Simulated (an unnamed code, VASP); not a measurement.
# Cross-check of ZnSiAs2 between VASP and the unnamed code, part 2 of 2

One calculation is typed for both programs; each brings its own data sets. How far apart do they land? The cell is taken from a series of runs on this material, whose earlier steps may have relaxed, scaled, displaced or heated it; both programs get it as it stands.

VASP 6.6.1 and the unnamed code.

So far: The structure; VASP: dielectric response, LDA.

### 3. The unnamed code: dielectric response, LDA

Level of this step: the unnamed code beside VASP: Kohn-Sham DFT, plane waves, LDA (unnamed code).

The unnamed code runs on its default PAW (the set named soft_2) files.

The same cell, functional (in two slightly different forms) and mesh now go to the unnamed code, which takes its cutoff from its data sets.

Input file input.yaml:

```yaml
crystal:
  lattice:
    - [-2.7929239034, 2.7929239034, 5.4571525396]
    - [2.7929239034, -2.7929239034, 5.4571525396]
    - [2.7929239034, 2.7929239034, -5.4571525396]
  atoms:
    - { symbol: Zn, position: [0.0, 0.0, 0.0] }
    - { symbol: Zn, position: [0.75, 0.25, 0.5] }
    - { symbol: Si, position: [0.5, 0.5, 0.0] }
    - { symbol: Si, position: [0.25, 0.75, 0.5] }
    - { symbol: As, position: [0.875, 0.8643467235, 0.4893467235] }
    - { symbol: As, position: [0.1356532765, 0.625, 0.0106532765] }
    - { symbol: As, position: [0.6143467235, 0.125, 0.9893467235] }
    - { symbol: As, position: [0.375, 0.3856532765, 0.5106532765] }
kpoints:
  mp_grid: { grid: [6, 6, 6] }
scf:
  occupations: { method: fixed }
hamiltonian:
  xc: lda
  pseudopotentials: { kind: paw }
dielectric: {}
```

Run with:

```
$ dft run input.yaml --threads 4 --pin off --max-ram 16384MiB --backend cpu --events-out ev --progress --plain --runs-dir out
```

Numbers of over 12 decimals in the logs are rounded to 6 here.

Log:

```text
Engine: dft, aarch64-unknown-linux-gnu
Pseudopotentials: kind: paw
Pseudopotential: Zn, paw, valence charge 12, recommended cutoff 420 eV (normal), Zn.paw
Pseudopotential: Si, paw, valence charge 4, recommended cutoff 420 eV (normal), Si.paw
Pseudopotential: As, paw, valence charge 15, recommended cutoff 420 eV (normal), As.paw
Functional definition: SPW92
  exchange = slater_x
  correlation = pw_c
Crystal: 8 atoms, lattice volume = 170.272 Å³
Basis set: ecut = 420 eV, 3339 PW (Γ), exchange–correlation on 96×96×96 points (8 copies of the dense FFT grid, shifted against one another)
Bands: 56, of which v1, the nominal top of the filled ones, is band 46 counted from 1 (45 counted from 0)
Symmetry: 8 space group operations
k-points: 112 of 216 (irreducible under 1 space group operation, time reversal used)
Non-local potential: Zn, projectors of the file, l = 0: 2, l = 1: 2, l = 2: 3, l = 3: 1
Non-local potential: Si, projectors of the file, l = 0: 2, l = 1: 2, l = 2: 2
Non-local potential: As, projectors of the file, l = 0: 2, l = 1: 2, l = 2: 3, l = 3: 1
PAW form: soft (Blöchl's): semilocal exchange-correlation on the pseudo side does not see the compensation charge
PAW frozen core: Zn, regenerated for the run's functional, and the local potential with it (the file was generated under x = pbe(κ = 0.804, μ = 0.219515), c = pbe(β = 0.066725))
PAW frozen core: Si, regenerated for the run's functional, and the local potential with it (the file was generated under x = pbe(κ = 0.804, μ = 0.219515), c = pbe(β = 0.066725))
PAW frozen core: As, regenerated for the run's functional, and the local potential with it (the file was generated under x = pbe(κ = 0.804, μ = 0.219515), c = pbe(β = 0.066725))
PAW one-centre angular grid: Zn, 590 points (default); XC on 64 Gauss nodes
PAW one-centre angular grid: Si, 110 points (default); XC on 64 Gauss nodes
PAW one-centre angular grid: As, 590 points (default); XC on 64 Gauss nodes
Initial density: superposition of atomic densities (neutral atoms: chi_scale 0, normalization atom), corrected by the library's trained network
Initial wavefunctions: pseudopotential atomic-orbital guess
Functional: x = slater, c = lda
SCF iter   1: F=—  HF=-26805.931703 eV  |F-HF|=—  |Δ(HF+E_count)|=         —  Δρ=4.64e-3  dr2=2.09e-2  ethr=1.77e-3  ⟨swp⟩=4.4  Hψ=21079  notcnv=0  defer=840
preconditioner: auto → Resta (q_TF=auto, 2.462 Å⁻¹)  ε∞=5.5  [insulator: Δε(μ)=0.986 eV  Ē_g=9.626 eV  n_scr=36 (ndim 8)  ℏωp=20.5 eV  f_vac=0.028  ε∞_Penn≈5.5]
SCF iter   2: F=—  HF=-26805.925402 eV  |F-HF|=—  |Δ(HF+E_count)|=   6.30e-3  Δρ=2.40e-3  dr2=6.97e-3  ethr=2.27e-5  ⟨swp⟩=2.0  Hψ=9851  notcnv=0  defer=896
SCF iter   3: F=—  HF=-26805.924969 eV  |F-HF|=—  |Δ(HF+E_count)|=   4.33e-4  Δρ=1.61e-3  dr2=2.24e-3  ethr=7.58e-6  ⟨swp⟩=2.1  Hψ=8528  notcnv=0  defer=896
SCF iter   4: F=—  HF=-26805.923845 eV  |F-HF|=—  |Δ(HF+E_count)|=   1.12e-3  Δρ=2.51e-4  dr2=1.08e-4  ethr=2.43e-6  ⟨swp⟩=2.0  Hψ=8523  notcnv=0  defer=896
SCF iter   5: F=—  HF=-26805.923833 eV  |F-HF|=—  |Δ(HF+E_count)|=   1.17e-5  Δρ=5.67e-5  dr2=7.98e-6  ethr=1.17e-7  ⟨swp⟩=2.0  Hψ=10502  notcnv=0  defer=591
SCF iter   6: F=—  HF=-26805.923803 eV  |F-HF|=—  |Δ(HF+E_count)|=   3.02e-5  Δρ=2.63e-5  dr2=1.29e-6  ethr=8.67e-9  ⟨swp⟩=2.0  Hψ=10990  notcnv=0  defer=439
SCF iter   7: F=—  HF=-26805.923802 eV  |F-HF|=—  |Δ(HF+E_count)|=   5.45e-7  Δρ=1.12e-5  dr2=2.84e-7  ethr=1.41e-9  ⟨swp⟩=2.0  Hψ=10990  notcnv=0  defer=439
SCF iter   8: F=—  HF=-26805.923802 eV  |F-HF|=—  |Δ(HF+E_count)|=   9.39e-8  Δρ=3.52e-6  dr2=2.57e-8  ethr=3.08e-10  ⟨swp⟩=2.0  Hψ=10990  notcnv=0  defer=439
SCF iter   9: F=—  HF=-26805.923802 eV  |F-HF|=—  |Δ(HF+E_count)|=   6.13e-9  Δρ=4.58e-7  dr2=5.45e-10  ethr=2.79e-11  ⟨swp⟩=2.0  Hψ=10990  notcnv=0  defer=439
SCF iter  10: F=-26805.923802 eV  HF=-26805.923802 eV  |F-HF|=1.46e-11  |Δ(HF+E_count)|=  5.46e-11  Δρ=1.13e-7  dr2=2.68e-11  ethr=1.00e-12  ⟨swp⟩=10.2  Hψ=27445  notcnv=0
SCF 1 converged in 10 iterations: F = -26805.923802 eV  dr2 = 2.68e-11
  greatest PAW one-centre occupation: 0.999 electrons in one spin orbital (limit 2), on the As atom at site 5 (counted from 0), in its partial waves of l = 2
NSCF: frozen V_eff on 4 k-points
DFPT response loops at Γ: preconditioner auto → Resta (q_TF=auto, 2.462 Å⁻¹)  ε∞=7.8 (no band partly filled); β = 1.00, the filter's whole step (`scf.mixing.beta` (0.50) is not read by the response loops at its default; to damp them type it under 1.00, their step now; it binds the ground state too); Broyden in place of MSR1
── the response to a field inside a basis, on 10×10×12 k-points: an SCF that follows is theirs, and a resumed run solves both again ──
Bands: 47, of which v1, the nominal top of the filled ones, is band 46 counted from 1 (45 counted from 0)
k-points: 330
Initial density: handed on by an earlier stage of this run
Initial wavefunctions: pseudopotential atomic-orbital guess (no wavefunctions were taken with the density)
Eigensolver: Dense (330 Hₖ)
SCF iter   1: F=—  HF=-26805.710230 eV  |F-HF|=—  |Δ(HF+E_count)|=         —  Δρ=4.28e-4  dr2=1.59e-4  ethr=1.00e-1
preconditioner: auto → Resta (q_TF=auto, 2.462 Å⁻¹)  ε∞=7.9  [insulator: Δε(μ)=1.080 eV  Ē_g=7.824 eV  n_scr=36 (ndim 8)  ℏωp=20.5 eV  f_vac=0.022  ε∞_Penn≈7.9]
SCF iter   2: F=—  HF=-26805.710178 eV  |F-HF|=—  |Δ(HF+E_count)|=   5.20e-5  Δρ=2.16e-4  dr2=4.53e-5  ethr=1.73e-7
SCF iter   3: F=—  HF=-26805.710170 eV  |F-HF|=—  |Δ(HF+E_count)|=   7.51e-6  Δρ=1.20e-4  dr2=1.44e-5  ethr=4.92e-8
SCF iter   4: F=—  HF=-26805.710169 eV  |F-HF|=—  |Δ(HF+E_count)|=   9.79e-7  Δρ=2.11e-5  dr2=1.20e-6  ethr=1.57e-8
SCF iter   5: F=-26805.710169 eV  HF=-26805.710169 eV  |F-HF|=6.65e-8  |Δ(HF+E_count)|=   8.73e-9  Δρ=5.69e-6  dr2=8.40e-8  ethr=1.30e-9
SCF 1 converged in 5 iterations: F = -26805.710169 eV  dr2 = 8.40e-8
  greatest PAW one-centre occupation: 0.999 electrons in one spin orbital (limit 2), on the As atom at site 4 (counted from 0), in its partial waves of l = 2
DFPT response loops at Γ: preconditioner auto → Resta (q_TF=auto, 2.462 Å⁻¹)  ε∞=7.5 (no band partly filled); β = 1.00, the filter's whole step (`scf.mixing.beta` (0.50) is not read by the response loops at its default; to damp them type it under 1.00, their step now; it binds the ground state too); Broyden in place of MSR1
SCF converged after 10 iterations
Free energy (F): -26805.923802 eV
Harris-Foulkes:  -26805.923802 eV  (|F-HF|=1.46e-11)
Internal energy: -26805.923802 eV  (E = F + TS)
E sigma→0 (E₀):  -26805.923802 eV
Fermi energy:    7.792557 eV
--- Per-component energies (eV) ---
  E_band       = -1013.343730
  E_kinetic    = 761.373540
  E_local      = -11766.423856  (includes V_loc(G=0)·N_el)
  E_nonlocal   = -1378.219533
  E_hartree    = 5890.728258
  E_xc         = -698.265469
  E_vxc        = -521.928717  (∫ρ·V_xc dr)
  E_paw        = -11496.568724  (= ΣΔE_a)
  E_vpaw       = 110.398720  (= ΣTr[D̂ρ^β])
  E_aug_tail   = -0.000689  (compensation charges beyond the density's cutoff)
  E_ewald      = -8130.131193
  E_core_change = 11.583864  (= ΣΔE_core)
  E_smearing   = -0.000000  (= −TS)
  E_closure    = 0.000000  (closes the sum)
  Σ components = -26805.923802   (vs F -26805.923802, Δ=0.00e0)
--- Band table (eV; the first three rows and the last of 112) ---
  k-point 0: bands = [... 42 lower, 5.3232, 7.6630, 7.6630, 7.7926, 8.7878, 8.8331, 9.4116, 10.7283, ... 6 higher]
  k-point 1: bands = [... 42 lower, 5.5588, 6.0442, 7.0878, 7.5708, 9.2409, 9.7937, 10.5835, 10.8182, ... 6 higher]
  k-point 2: bands = [... 42 lower, 5.8929, 6.0228, 6.6519, 7.3214, 9.6737, 9.8846, 10.1388, 10.9657, ... 6 higher]
  k-point 111: bands = [... 42 lower, 5.8381, 5.8381, 6.5459, 6.5459, 8.9917, 8.9917, 9.1758, 9.1758, ... 6 higher]
--- Dielectric response (ions clamped): 3 representative field directions + reference, inside a basis on a mesh of 1200 k-points (Σ response iterations 15) ---
  ε∞ (high-frequency dielectric tensor):
       13.144892     0.000000     0.000000
        0.000000    13.144892     0.000000
        0.000000     0.000000    13.473065
  Born effective charges Z* (e; rows j = field, columns β = displacement):
    site 0:
         1.83273    0.06671    0.00000
        -0.06671    1.83273    0.00000
         0.00000    0.00000    1.55739
    site 1:
         1.83273   -0.06671    0.00000
         0.06671    1.83273    0.00000
        -0.00000    0.00000    1.55739
    site 2:
         1.75878   -0.17454    0.00000
         0.17454    1.75878   -0.00000
        -0.00000   -0.00000    1.94876
    site 3:
         1.75878    0.17454   -0.00000
        -0.17454    1.75878   -0.00000
         0.00000   -0.00000    1.94876
    site 4:
        -1.74092   -0.00000   -0.00000
        -0.00000   -1.85059   -0.08117
         0.00000    0.01028   -1.75308
    site 5:
        -1.85059    0.00000    0.08117
         0.00000   -1.74092    0.00000
        -0.01028    0.00000   -1.75308
    site 6:
        -1.85059   -0.00000   -0.08117
        -0.00000   -1.74092   -0.00000
         0.01028    0.00000   -1.75308
    site 7:
        -1.74092    0.00000    0.00000
         0.00000   -1.85059    0.08117
        -0.00000   -0.01028   -1.75308
  Z* charge neutrality: 2.389e-2 e pre-enforcement
  solved inside a basis spanned on kpoints, on 10×10×12 k-points transformed towards the longest dipole: ε∞ is read to err by 8.3e-2, Z* by 2.3e-2 e (field_mesh: kpoints solves on kpoints); Z* is corrected for what the basis lacks
```

Run time: 7 min. Hardware: 4 threads of Arm Neoverse V1, shared host; peak memory 4.8 GiB.

In the SCF lines HF is the Harris–Foulkes energy and dr2 the Hartree energy of the density residual, in eV; the loop may stop once dr2 is under the threshold and the program's other checks hold. Hψ counts applications of the Hamiltonian.

### 4. Side by side

Known differences besides the potentials themselves: the two LDA forms differ slightly; fixed occupations in the unnamed code, narrow Gaussian smearing in VASP; VASP's response is taken on the typed mesh, the unnamed code refines its own for the field response alone; the data sets hold 92 valence electrons in the unnamed code (on its default PAW (the set named soft_2) files) and 52 in VASP; the cutoff is 420 eV in the unnamed code and 400 eV in VASP; VASP's log shows a relativistic correction to its local exchange, the unnamed code's none. Total energies have different zeros and are not compared.

Both answers:

| quantity | unnamed code | VASP | difference |
| --- | --- | --- | --- |
| ε∞ xx | 13.14 | 13.56 | -3.04 % |
| ε∞ yy | 13.14 | 13.56 | -3.04 % |
| ε∞ zz | 13.47 | 14.23 | -5.29 % |

### 5. Outcome

| Item | Value |
| --- | --- |
| difference in ε∞ zz (dielectric response, LDA) | -5.3 % |

The difference in ε∞ zz is -5.3 % (dielectric response, LDA), beyond the 5 % picked in this series as the mark of a large difference. The data sets hold unlike numbers of valence electrons (92 in the unnamed code and 52 in VASP), so part of the differences may come from the potentials. How closely two codes agree says nothing of how well the functional describes the real material.

[Lines on the potential files, build, host, timing and source positions are cut from VASP's logs without a mark.]

[Logs are printed without paths, hosts, clocks, repeated set-up lines and the standing remarks that a program may print on its own settings, such as how far it seeks lower states.]

[Hosts, paths, dates, database ids (printed as entryN), source tags and the programs' standing remarks are cut or masked in the printed files.]

[VASP runs that did not converge can be left out without a line of their own.]
